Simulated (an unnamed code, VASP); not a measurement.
**Cross-check of SmS between VASP and the unnamed code**

One calculation is typed for both programs; each brings its own data sets and cutoff. How far apart do they land?

Calculated with the unnamed code; plane waves, with VASP 6.6.1 beside it; zone-centre phonons at LDA, DFT+U and relaxation of cell and atoms at PBEsol, DFT+U.

In doubt: a part-filled 4f shell, where there is one, can sit in one of many states, so energies may not be the lowest and differences between runs may mislead; derivatives with an open 4f shell can jump between states, which bears on forces and vibrations.

**1. Starting point**

Symmetry: Fm-3m, No. 225, cubic system. The conventional cell has a = 5.662 Å, b = 5.662 Å, c = 5.662 Å, α = 90.00°, β = 90.00°, γ = 90.00°. Sm has 6 S at 2.83 Å nearest. Nearest to S lie 6 Sm at 2.83 Å. Farther neighbours and most contacts between anions are not listed.

Coordinates:

```xyz
2
Lattice="0.0000 2.8310 2.8310 2.8310 0.0000 2.8310 2.8310 2.8310 0.0000" Properties=species:S:1:pos:R:3 pbc="T T T"
Sm    2.8310    2.8310    2.8310
S     0.0000    0.0000    0.0000
```

**2. VASP: zone-centre phonons, LDA, DFT+U**

Second derivatives magnify differences that forces hide, and they need a tight electronic threshold.

Lines of VASP's logs that name or quote its potential files are left out.

The input, INCAR:

```
SYSTEM = SmS
PREC = Accurate
ENCUT = 450
EDIFF = 1E-08
NELM = 150
ISMEAR = 1
SIGMA = 0.15
LREAL = .FALSE.
ALGO = Normal
GGA = CA
NBANDS = 18
ISPIN = 2
MAGMOM = 5 0
LDAU = .TRUE.
LDAUTYPE = 2
LDAUL = 3 -1
LDAUU = 6 0
LDAUJ = 0 0
LDAUPRINT = 1
LASPH = .TRUE.
LMAXMIX = 6
AMIX = 0.2
BMIX = 1E-04
AMIX_MAG = 0.8
BMIX_MAG = 1E-04
LORBIT = 11
LWAVE = .FALSE.
LCHARG = .FALSE.
KPAR = 4
IBRION = 6
NFREE = 2
POTIM = 0.015
NSW = 1
ISIF = 2
```

The input, POSCAR:

```
SmS
1.0
    0.0000000000      2.8310008525      2.8310008525
    2.8310008525      0.0000000000      2.8310008525
    2.8310008525      2.8310008525      0.0000000000
Sm S
1 1
Direct
    0.5000000000      0.5000000000      0.5000000000
    0.0000000000      0.0000000000      0.0000000000
```

The input, KPOINTS:

```
Automatic mesh
0
Gamma
14 14 14
0 0 0
```

PAW data sets: Sm and S (PBE family, release 64).

Launch:

```console
mpirun -np 4 vasp_std
```

Numbers of over 12 decimals in the logs are rounded to 6 here.

The log of the run:

```text
[banner, memory and clock lines left out]
running    4 mpi-ranks, on    1 nodes
 distrk:  each k-point on    1 cores,    4 groups
 distr:  one band on    1 cores,    1 groups

 POSCAR found type information on POSCAR SmS
 POSCAR found :  2 types and       2 ions
|                                                                             |
|               ----> ADVICE to this user running VASP <----                  |
|                                                                             |
|     You enforced a specific xc type in the INCAR file but a different       |
|     [... a line on the potential file left out ...]
|     I HOPE YOU KNOW WHAT YOU ARE DOING!                                     |
|                                                                             |

 LDA part: xc-table for (Slater(with rela. corr.)+CA(PZ))
 , standard interpolation
 POSCAR, INCAR and KPOINTS ok, starting setup
 FFT: planning ... GRIDC
 FFT: planning ... GRID_SOFT
 FFT: planning ... GRID
 WAVECAR not read
 entering main loop
       N       E                     dE             d eps       ncg     rms          rms(c)
DAV:   1     0.134650896510E+03    0.13465E+03   -0.74921E+03  9306   0.410E+03
DAV:   2     0.106641479804E+02   -0.12399E+03   -0.11266E+03  9614   0.327E+02
DAV:   3    -0.863035011329E+01   -0.19294E+02   -0.18784E+02 12360   0.135E+02
DAV:   4    -0.104256876444E+02   -0.17953E+01   -0.17323E+01 14414   0.319E+01
DAV:   5    -0.105601897551E+02   -0.13450E+00   -0.13413E+00 12894   0.782E+00    0.332E+01
DAV:   6    -0.156636087123E+02   -0.51034E+01   -0.11325E+01 13402   0.521E+01    0.277E+01
DAV:   7    -0.162309273383E+02   -0.56732E+00   -0.20145E+00 11600   0.260E+01    0.194E+01
DAV:   8    -0.169738461019E+02   -0.74292E+00   -0.79306E-01 12598   0.208E+01    0.128E+01
DAV:   9    -0.172387599239E+02   -0.26491E+00   -0.66047E-01 13648   0.175E+01    0.944E+00
DAV:  10    -0.172895302858E+02   -0.50770E-01   -0.82615E-02 13622   0.633E+00    0.574E+00
DAV:  11    -0.173849281042E+02   -0.95398E-01   -0.17130E-02 14392   0.222E+00    0.304E+00
DAV:  12    -0.173823284383E+02    0.25997E-02   -0.54866E-02 11402   0.502E+00    0.781E-01
DAV:  13    -0.173843783302E+02   -0.20499E-02   -0.91649E-03 14632   0.164E+00    0.994E-01
DAV:  14    -0.173852724116E+02   -0.89408E-03   -0.10550E-03 12798   0.683E-01    0.457E-01
DAV:  15    -0.173856224916E+02   -0.35008E-03   -0.29731E-04 14138   0.206E-01    0.196E-01
DAV:  16    -0.173856885331E+02   -0.66041E-04   -0.38867E-05 12798   0.417E-02    0.122E-01
DAV:  17    -0.173856800052E+02    0.85279E-05   -0.32892E-05 12932   0.111E-01    0.771E-02
DAV:  18    -0.173856971654E+02   -0.17160E-04   -0.32871E-05 12454   0.132E-01    0.349E-02
DAV:  19    -0.173856968706E+02    0.29480E-06   -0.39849E-06 14348   0.300E-02    0.273E-02
DAV:  20    -0.173856974662E+02   -0.59557E-06   -0.60797E-07 13190   0.904E-03    0.125E-02
DAV:  21    -0.173856976493E+02   -0.18310E-06   -0.84950E-08 12316   0.337E-03    0.727E-03
DAV:  22    -0.173856976482E+02    0.11587E-08   -0.38038E-08 10032   0.434E-03
   1 F= -.17385698E+02 E0= -.17386057E+02  d E =0.107858E-02  mag=     5.9648
[...]
2 F= -.17385107E+02 E0= -.17385466E+02  d E =0.107574E-02  mag=     5.9649
[...]
3 F= -.17385107E+02 E0= -.17385466E+02  d E =0.107575E-02  mag=     5.9649
[...]
4 F= -.17385109E+02 E0= -.17385467E+02  d E =0.107575E-02  mag=     5.9649
 Finite differences progress:
  Degree of freedom:   2/  2
  Displacement:        1/  2
  Total:               3/  4
 bond charge predicted
       N       E                     dE             d eps       ncg     rms          rms(c)
DAV:   1    -0.173799002382E+02    0.52084E-02   -0.63807E-01 17664   0.317E+00    0.274E-01
DAV:   2    -0.173853742721E+02   -0.54740E-02   -0.57010E-02 31616   0.229E+00    0.156E-01
DAV:   3    -0.173852894974E+02    0.84775E-04   -0.11657E-03 26004   0.179E-01    0.120E-01
DAV:   4    -0.173851032289E+02    0.18627E-03   -0.10180E-03 27442   0.195E-01    0.561E-02
DAV:   5    -0.173851109396E+02   -0.77106E-05   -0.17008E-04 26204   0.814E-02    0.424E-02
DAV:   6    -0.173851124929E+02   -0.15533E-05   -0.33388E-05 31762   0.408E-02    0.284E-02
DAV:   7    -0.173851082829E+02    0.42099E-05   -0.16707E-05 28854   0.289E-02    0.107E-02
DAV:   8    -0.173851086515E+02   -0.36863E-06   -0.35711E-06 25982   0.120E-02    0.584E-03
DAV:   9    -0.173851086119E+02    0.39597E-07   -0.87554E-07 31864   0.635E-03    0.365E-03
DAV:  10    -0.173851086334E+02   -0.21423E-07   -0.24798E-07 27802   0.329E-03    0.286E-03
DAV:  11    -0.173851086386E+02   -0.52237E-08   -0.43173E-08 22656   0.154E-03
   5 F= -.17385109E+02 E0= -.17385467E+02  d E =0.107575E-02  mag=     5.9649
 Finite differences progress:
  Degree of freedom:   2/  2
  Displacement:        2/  2
  Total:               4/  4
```

Hardware: 4 MPI ranks of Intel Xeon Platinum 8488C (Sapphire Rapids), shared host.

From OUTCAR (step 2):

```text
ion  position               nearest neighbor table
   1  0.500  0.500  0.500-   2 2.83   2 2.83   2 2.83   2 2.83   2 2.83   2 2.83
   2  0.000  0.000  0.000-   1 2.83   1 2.83   1 2.83   1 2.83   1 2.83   1 2.83

  LATTYP: Found a face centered cubic cell.
 ALAT       =     5.6620017050

 Subroutine GETGRP returns: Found 48 space group operations
 (whereof 48 operations were pure point group operations)

The static configuration has the point symmetry O_h .

 Found    104 irreducible k-points:

   k-points           NKPTS =    104   k-points in BZ     NKDIM =    104   number of bands    NBANDS=     18

   dimension x,y,z NGX =    28 NGY =   28 NGZ =   28
   dimension x,y,z NGXF=    56 NGYF=   56 NGZF=   56

   ENCUT  =  450.0 eV  33.07 Ry    5.75 a.u.   6.92  6.92  6.92*2*pi/ulx,y,z

   NELECT =      22.0000    total number of electrons

 k-points in reciprocal lattice and weights: Automatic mesh
   0.00000000  0.00000000  0.00000000       0.000
   0.07142857  0.00000000  0.00000000       0.003
   0.14285714  0.00000000  0.00000000       0.003
   0.21428571  0.00000000  0.00000000       0.003
   0.28571429  0.00000000  0.00000000       0.003
   0.35714286  0.00000000  0.00000000       0.003
   0.42857143  0.00000000  0.00000000       0.003
   0.50000000  0.00000000  0.00000000       0.001
   0.07142857  0.07142857  0.00000000       0.002
[...]
0.50000000  0.35714286  0.07142857       0.017
[...]
E-fermi :   4.5368

 spin component 1
 k-point     1 :       0.0000    0.0000    0.0000
  band No.  band energies     occupation
    ...
      7       2.0092      1.00000
      8       2.0092      1.00000
      9       3.7324      1.00000
     10       3.7326      1.00000
     11       3.7326      1.00000
     12       4.8185     -0.01162
     13       4.8185     -0.01162
     14       4.8187     -0.01157
     15       6.0251     -0.00000
     16       6.0266     -0.00000
    ...

 k-point     2 :       0.0714    0.0000    0.0000
  band No.  band energies     occupation
    ...
      7       1.9418      1.00000
      8       1.9422      1.00000
      9       3.7189      1.00000
     10       3.7189      1.00000
     11       3.7328      1.00000
     12       4.6490      0.02444
     13       4.6921     -0.02838
     14       4.6936     -0.02922
     15       6.1112     -0.00000
     16       6.1563     -0.00000
    ...

 k-point     3 :       0.1429    0.0000    0.0000
  band No.  band energies     occupation
    ...
     10       3.6849      1.00000
     11       3.7338      1.00000
     12       4.3859      1.02578
     13       4.4641      0.86148
     14       4.4648      0.85887
     15       6.2463     -0.00000
     16       6.4897     -0.00000
     17       6.4897     -0.00000
     18       7.9976      0.00000

 k-point     4 :       0.2143    0.0000    0.0000
  band No.  band energies     occupation
    ...
     10       3.6439      1.00000
     11       3.7351      1.00000
     12       4.1916      1.00268
     13       4.2773      1.01725
     14       4.2775      1.01731
     15       6.4447     -0.00000
     16       6.9842     -0.00000
     17       6.9843     -0.00000
     18       8.8779      0.00000

 k-point     5 :       0.2857    0.0000    0.0000
  band No.  band energies     occupation
    ...
     10       3.6065      1.00000
     11       3.7366      1.00000
     12       4.0708      1.00005
     13       4.1539      1.00091
     14       4.1540      1.00091
     15       6.7662     -0.00000
     16       7.6145      0.00000
     17       7.6146      0.00000
     18       9.3608      0.00000

 k-point     6 :       0.3571    0.0000    0.0000
  band No.  band energies     occupation
    ...
     10       3.5781      1.00000
     11       3.7380      1.00000
     12       4.0032      1.00000
     13       4.0803      1.00007
     14       4.0803      1.00007
     15       7.2336     -0.00000
     16       8.3319      0.00000
     17       8.3319      0.00000
     18       9.4344      0.00000

  Total        1.4276148      1.4198651      1.4198651      0.0000000      0.0000000      0.0000000
  in kB       50.4047704     50.1311510     50.1311510      0.0000000      0.0000000      0.0000000
  external PRESSURE =      50.2223575 kB  Pullay stress =       0.0000000 kB

  energy-cutoff  :      450.00
  volume of cell :       45.38
      direct lattice vectors                 reciprocal lattice vectors
     0.000000000  2.831000852  2.831000852    -0.176615984  0.176615984  0.176615984
     2.831000852  0.000000000  2.831000852     0.176615984 -0.176615984  0.176615984
     2.831000852  2.831000852  0.000000000     0.176615984  0.176615984 -0.176615984

 POSITION                                       TOTAL-FORCE (eV/Angst)
 -----------------------------------------------------------------------------------
      2.83100      2.83100      2.83100        -0.078489      0.000000      0.000000
     -0.01500      0.00000      0.00000         0.078489      0.000000      0.000000
 -----------------------------------------------------------------------------------
    total drift:                                0.000020      0.000000      0.000000

  FREE ENERGIE OF THE ION-ELECTRON SYSTEM (eV)
  ---------------------------------------------------
  free  energy   TOTEN  =       -17.3851086386 eV

  energy  without entropy=      -17.3861843899  energy(sigma->0) =      -17.38546722

 Eigenvectors and eigenvalues of the dynamical matrix
 ----------------------------------------------------

   1 f  =    6.957177 THz    43.713232 2PiTHz  232.066445 cm-1    28.772559 meV
             X         Y         Z           dx          dy          dz
      2.831001  2.831001  2.831001     0.000000    0.419127    0.000000
      0.000000  0.000000  0.000000     0.000000   -0.907928    0.000000

   2 f  =    6.957177 THz    43.713232 2PiTHz  232.066445 cm-1    28.772559 meV
             X         Y         Z           dx          dy          dz
      2.831001  2.831001  2.831001    -0.419127    0.000000    0.000000
      0.000000  0.000000  0.000000     0.907928    0.000000    0.000000

   3 f  =    6.957177 THz    43.713232 2PiTHz  232.066445 cm-1    28.772559 meV
             X         Y         Z           dx          dy          dz
      2.831001  2.831001  2.831001     0.000000    0.000000   -0.419127
      0.000000  0.000000  0.000000     0.000000    0.000000    0.907928

   4 f/i=    0.000985 THz     0.006191 2PiTHz    0.032869 cm-1     0.004075 meV
             X         Y         Z           dx          dy          dz
      2.831001  2.831001  2.831001     0.907928    0.000000    0.000000
      0.000000  0.000000  0.000000     0.419127    0.000000    0.000000

   5 f/i=    0.000985 THz     0.006191 2PiTHz    0.032869 cm-1     0.004075 meV
             X         Y         Z           dx          dy          dz
      2.831001  2.831001  2.831001     0.000000   -0.907928    0.000000
      0.000000  0.000000  0.000000     0.000000   -0.419127    0.000000

   6 f/i=    0.000985 THz     0.006191 2PiTHz    0.032869 cm-1     0.004075 meV
             X         Y         Z           dx          dy          dz
      2.831001  2.831001  2.831001     0.000000    0.000000    0.907928
      0.000000  0.000000  0.000000     0.000000    0.000000    0.419127

 ELASTIC MODULI CONTR FROM IONIC RELAXATION (kBar)
 Direction    XX          YY          ZZ          XY          YZ          ZX
 --------------------------------------------------------------------------------
 XX           0.0000      0.0000      0.0000      0.0000      0.0000      0.0000
 YY           0.0000      0.0000      0.0000      0.0000      0.0000      0.0000
 ZZ           0.0000      0.0000      0.0000      0.0000      0.0000      0.0000
 XY           0.0000      0.0000      0.0000      0.0000      0.0000      0.0000
 YZ           0.0000      0.0000      0.0000      0.0000      0.0000      0.0000
 ZX           0.0000      0.0000      0.0000      0.0000      0.0000      0.0000
 --------------------------------------------------------------------------------

 total charge
# of ion       s       p       d       f       tot
--------------------------------------------------
    1        2.021   5.659   0.382   5.711  13.772
    2        1.314   2.450   0.000   0.000   3.764
--------------------------------------------------
tot          3.336   8.109   0.382   5.711  17.536

 magnetization (x)
# of ion       s       p       d       f       tot
--------------------------------------------------
    1       -0.011  -0.069   0.075   5.678   5.673
    2       -0.008  -0.062   0.000   0.000  -0.070
--------------------------------------------------
tot         -0.019  -0.131   0.075   5.678   5.603

[... 6 further parts left out ...]
```

CONTCAR:

```
SmS
   1.00000000000000
     0.0000000000000000    2.8310008524999999    2.8310008524999999
     2.8310008524999999    0.0000000000000000    2.8310008524999999
     2.8310008524999999    2.8310008524999999    0.0000000000000000
  Sm              S
     1     1
Direct
     0.5000000000000000    0.5000000000000000    0.5000000000000000
     0.0026492397532756   -0.0026492397532756   -0.0026492397532756
```

The cell holds one magnetic atom, so no antiferromagnetic order fits into it. The last energy, forces, stress and levels in OUTCAR belong to the last displaced cell, not to the cell of POSCAR. DFT+U on an f shell has many metastable occupations, and no search among them was made. The PAW data sets were made with PBE, a small mismatch for LDA.

[end of part 1 of 2]

[Lines on the potential files, build, host, timing and source positions are cut from VASP's logs without a mark.]

[Logs are printed without paths, hosts, clocks, repeated set-up lines and the standing remarks that a program may print on its own settings, such as how far it seeks lower states.]

[Hosts, paths, dates, database ids (printed as entryN), source tags and the programs' standing remarks are cut or masked in the printed files.]
